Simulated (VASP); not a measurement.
# MnPbO3 (Pm-3m) in VASP: single point with PBEsol

Aim: the single point of MnPbO3 with PBEsol.

All numbers are computed with VASP 6.6.1; they aren't measurements. Logs are shortened: lines on timing, memory, paths and dates and some standing lists are left out, and cuts for length are marked.

### 1 The cell of the first run

It takes space group Pm-3m (No. 221, cubic). The conventional cell has a = 3.915 Å, b = 3.915 Å, c = 3.915 Å, α = 90.00°, β = 90.00°, γ = 90.00°. Mn (site symmetry m-3m) has 6 O at 1.96 Å within 2.6 Å. Within 3.6 Å of Pb (site symmetry m-3m) lie 12 O at 2.77 Å and 8 Mn at 3.39 Å. Within 2.6 Å of O (site symmetry 4/mmm) lie 2 Mn at 1.96 Å.

### 2 Single point, PBEsol, collinear spin, ferromagnetic start

File INCAR:

```
SYSTEM = MnPbO3
PREC = Accurate
ENCUT = 520
EDIFF = 1E-6
ISMEAR = 0
SIGMA = 0.1
LREAL = .FALSE.
LASPH = .TRUE.
NELM = 150
ALGO = Normal
ISIF = 2
LWAVE = .FALSE.
LCHARG = .TRUE.
ISPIN = 2
MAGMOM = 2.8 0 0 0 0
LORBIT = 11
LMAXMIX = 4
GGA = PS
LELF = .TRUE.
LVHAR = .TRUE.
NBANDS = 34
```

File KPOINTS:

```
regular mesh
0
G
  7 7 7
  0 0 0
```

File POSCAR:

```
MnPbO3
1.0
    3.9146330000      0.0000000000      0.0000000000
    0.0000000000      3.9146330000      0.0000000000
    0.0000000000      0.0000000000      3.9146330000
Mn Pb O
1 1 3
Direct
    0.5000000000      0.5000000000      0.5000000000
    0.0000000000      0.0000000000      0.0000000000
    0.0000000000      0.5000000000      0.5000000000
    0.5000000000      0.0000000000      0.5000000000
    0.5000000000      0.5000000000      0.0000000000
```

Potentials or basis: VASP PAW PBE potentials, release 64 (Mn_pv, Pb_d, O).

The run is started by

```sh
cat potpaw_PBE.64/Mn_pv/POTCAR potpaw_PBE.64/Pb_d/POTCAR potpaw_PBE.64/O/POTCAR > POTCAR
mpirun -np 1 vasp_std > vasp.out
```

OUTCAR:

```text
SYSTEM = MnPbO3
   PREC = Accurate
   ENCUT = 520
   EDIFF = 1E-6
   ISMEAR = 0
   LREAL = .FALSE.
   LASPH = .TRUE.
   NELM = 150
   ISIF = 2
   ISPIN = 2
   LORBIT = 11
   GGA = PS

 ion  position               nearest neighbor table
   1  0.500  0.500  0.500-   3 1.96   4 1.96   5 1.96   5 1.96   4 1.96   3 1.96   2 3.39   2 3.39
                             2 3.39   2 3.39   2 3.39   2 3.39   2 3.39   2 3.39
   2  0.000  0.000  0.000-   3 2.77   4 2.77   5 2.77   3 2.77   4 2.77   3 2.77   5 2.77   3 2.77
                             4 2.77   5 2.77   4 2.77   5 2.77   1 3.39   1 3.39   1 3.39   1 3.39
   3  0.000  0.500  0.500-   1 1.96   1 1.96   2 2.77   2 2.77   2 2.77   2 2.77
   4  0.500  0.000  0.500-   1 1.96   1 1.96   2 2.77   2 2.77   2 2.77   2 2.77
   5  0.500  0.500  0.000-   1 1.96   1 1.96   2 2.77   2 2.77   2 2.77   2 2.77

  LATTYP: Found a simple cubic cell.
 ALAT       =     3.9146330000

  Lattice vectors:

 A1 = (   3.9146330000,   0.0000000000,   0.0000000000)
 A2 = (   0.0000000000,   3.9146330000,   0.0000000000)
 A3 = (   0.0000000000,   0.0000000000,   3.9146330000)

Analysis of symmetry for initial positions (statically):
=====================================================================
 Subroutine PRICEL returns:
 Original cell was already a primitive cell.

 Routine SETGRP: Setting up the symmetry group for a
 simple cubic supercell.

 Subroutine GETGRP returns: Found 48 space group operations
 (whereof 48 operations were pure point group operations)
 out of a pool of 48 trial point group operations.

The static configuration has the point symmetry O_h .

Analysis of symmetry for dynamics (positions and initial velocities):
=====================================================================
 Subroutine PRICEL returns:
 Original cell was already a primitive cell.

 Routine SETGRP: Setting up the symmetry group for a
 simple cubic supercell.

 Subroutine GETGRP returns: Found 48 space group operations
 (whereof 48 operations were pure point group operations)
 out of a pool of 48 trial point group operations.

The dynamic configuration has the point symmetry O_h .

Analysis of structural, dynamic, and magnetic symmetry:
=====================================================================
 Subroutine PRICEL returns:
 Original cell was already a primitive cell.

 Routine SETGRP: Setting up the symmetry group for a
 simple cubic supercell.

 Subroutine GETGRP returns: Found 48 space group operations
 (whereof 48 operations were pure point group operations)
 out of a pool of 48 trial point group operations.

The overall configuration has the point symmetry O_h .

[... 131 lines left out ...]
 Gauss-broadening in eV      SIGMA  =   0.10
  energy-cutoff  :      520.00
  volume of cell :       59.99
 maximum number of plane-waves:      1630
 NGX is ok and might be reduce to    30
   NGX = 15   NGY = 15   NGZ = 15

 number of electron      44.9999971 magnetization       3.0001702

 Free energy of the ion-electron system (eV)
  ---------------------------------------------------
  ext. energy  EPLUGINS =         0.00000000
  ---------------------------------------------------
  free energy    TOTEN  =       -36.30048884 eV

  energy without entropy =      -36.28774798  energy(sigma->0) =      -36.29411841

 E-fermi :   6.0286     XC(G=0): -11.9467

 val. band max:        5.9976750108   @ k =   0.4286   0.1429   0.0000
 cond. band min:       6.0536827468   @ k =   0.4286   0.2857   0.1429
 fundamental gap:      0.0560077360
 Fermi energy:         6.0286238798

 spin component 1

 k-point     1 :       0.0000    0.0000    0.0000
  band No.  band energies     occupation
      1     -44.1843      1.00000
      2     -44.1843      1.00000
      3     -44.1843      1.00000
      4     -12.5420      1.00000
      5     -11.0443      1.00000
      6     -11.0443      1.00000
[... 729 lines left out ...]
     33      20.3863      0.00000
     34      23.2801      0.00000
 Fermi energy:         6.0286238798

 spin component 2

 k-point     1 :       0.0000    0.0000    0.0000
  band No.  band energies     occupation
      1     -41.0251      1.00000
      2     -41.0251      1.00000
      3     -41.0251      1.00000
      4     -12.4700      1.00000
      5     -10.9827      1.00000
      6     -10.9827      1.00000
[... 729 lines left out ...]
     33      20.7162      0.00000
     34      23.3818      0.00000

------------------------ aborting loop because EDIFF is reached ----------------------------------------

  FORCE on cell =-STRESS in cart. coord.  units (eV):
  Direction    XX          YY          ZZ          XY          YZ          ZX
  --------------------------------------------------------------------------------------
  -------------------------------------------------------------------------------------
  Total       -4.2196262     -4.2196262     -4.2196262      0.0000000     -0.0000000      0.0000000
  in kB     -112.6967540   -112.6967540   -112.6967540      0.0000000     -0.0000000      0.0000000
  external PRESSURE =    -112.6967540 kB  Pullay stress =       0.0000000 kB

 VOLUME and BASIS-vectors are now :
 -----------------------------------------------------------------------------
  energy-cutoff  :      520.00
  volume of cell :       59.99
      direct lattice vectors                 reciprocal lattice vectors
     3.914633000  0.000000000  0.000000000     0.255451788  0.000000000  0.000000000
     0.000000000  3.914633000  0.000000000     0.000000000  0.255451788  0.000000000
     0.000000000  0.000000000  3.914633000     0.000000000  0.000000000  0.255451788

 POSITION                                       TOTAL-FORCE (eV/Angst)
 -----------------------------------------------------------------------------------
      1.95732      1.95732      1.95732         0.000000      0.000000      0.000000
      0.00000      0.00000      0.00000         0.000000      0.000000      0.000000
      0.00000      1.95732      1.95732         0.000000      0.000000      0.000000
      1.95732      0.00000      1.95732         0.000000      0.000000      0.000000
      1.95732      1.95732      0.00000         0.000000      0.000000      0.000000
 -----------------------------------------------------------------------------------
    total drift:                                0.000000      0.000000     -0.000000

  FREE ENERGIE OF THE ION-ELECTRON SYSTEM (eV)
  ---------------------------------------------------
  free  energy   TOTEN  =       -36.3004888440 eV

  energy  without entropy=      -36.2877479778  energy(sigma->0) =      -36.29411841

 total charge

# of ion       s       p       d       tot
------------------------------------------
    1        0.305   6.369   4.857  11.531
    2        1.493   0.360   9.862  11.716
    3        1.568   3.367   0.000   4.935
    4        1.568   3.367   0.000   4.935
    5        1.568   3.367   0.000   4.935
--------------------------------------------------
tot          6.503  16.829  14.720  38.052

 magnetization (x)

# of ion       s       p       d       tot
------------------------------------------
    1        0.011   0.012   2.837   2.860
    2       -0.027   0.017   0.000  -0.009
    3        0.004   0.004   0.000   0.008
    4        0.004   0.004   0.000   0.008
    5        0.004   0.004   0.000   0.008
--------------------------------------------------
tot         -0.005   0.041   2.838   2.874
```

It took 2 min on 1 thread of Intel Xeon Platinum 8259CL at 2.50GHz (Skylake/Cascade Lake), shared host; peak memory 0.23 GiB.

What came out:

| Item | Value |
| --- | --- |
| Free energy | -36.3005 eV |
| Pressure | -11.3 GPa |
| Band gap on the k mesh | zero (filled and empty bands overlap) |
| Net moment | 3.00 μB per cell |
| Site moments | Mn +2.86; Pb -0.01; O +0.01 μB |
| Valence electrons inside the program's atomic spheres | Mn 11.53; Pb 11.72; O 4.93 |

Levels at points of the mesh, in eV from the Fermi level:
Spin up:
```csv
k point,band 22,band 23,band 24,band 25,band 26,band 27
"(0.00, 0.00, 0.00)",-1.47,-1.47,-1.47,-0.93,-0.93,7.52
```
Spin down:
```tsv
k point	band 19	band 20	band 21	band 22	band 23	band 24
(0.00, 0.00, 0.00)	-1.49	-1.49	-1.49	0.51	0.51	0.51
```

Caveat: the cell stands under tension; the PAW data sets were made with another functional, which shifts forces and pressure a little; spin-orbit coupling is left out, which moves the levels of the heavy elements; a cell with one magnetic atom can't hold antiferromagnetic order, which such compounds often take; semilocal functionals often make such compounds metallic where correlation or magnetic order opens a gap, which also shifts bond lengths. With open d or f shells a metallic result of PBEsol can be an artefact of self-interaction; +U or a hybrid may open a gap.

The gap in the log of VASP goes by the Fermi energy; the results here count the filled bands.